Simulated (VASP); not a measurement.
Data:

```cif
data_GdN
_chemical_formula_sum 'Gd1 N1'
_space_group_name_H-M_alt 'P 1'
_space_group_IT_number 1
_cell_length_a 3.52296
_cell_length_b 3.52296
_cell_length_c 3.52296
_cell_angle_alpha 60.000
_cell_angle_beta 60.000
_cell_angle_gamma 60.000
loop_
_space_group_symop_operation_xyz
  'x, y, z'
loop_
_atom_site_label
_atom_site_type_symbol
_atom_site_fract_x
_atom_site_fract_y
_atom_site_fract_z
_atom_site_occupancy
Gd1 Gd 0.00000 0.00000 0.00000 1
N1 N 0.50000 0.50000 0.50000 1
```

The numbers are results of PW91 GGA, VASP's PBE PAW potentials (set 64) (plane waves; VASP), not measurements. Numerical set-up: 520 eV cut-off, 13×13×13 Γ-centred mesh, first-order Methfessel-Paxton smearing of 0.10 eV, potentials Gd_3 N.

The 4f electrons are frozen in the core of the lanthanide potential, so 4f levels, which can set the real gap, and their magnetism are missing.

Q: Give the energy at these volumes per atom, relative to the lowest: 14.53, 14.99, 15.46, 15.92, 16.38 Å³.

A: 30.4, 7.2, 0.0, 6.4, 24.5 meV/atom. A third-order Birch-Murnaghan fit gives B0 = 157 GPa and B0′ = 4.3.

Measured: bulk modulus 192 GPa (computed value off by -18.4 %), as given by K Doll, Journal of Physics Condensed Matter (2008), arXiv:0801.3152; a 4.974 Å (computed value off by +0.2 %), as given by F. Natali et al., Progress in Materials Science (2013), arXiv:1208.2410. The calculation is for a static lattice, while the measured bulk modulus, a hold thermal and zero-point effects, which are part of the difference.

The compound is GdN in the rock salt structure. It was relaxed first.
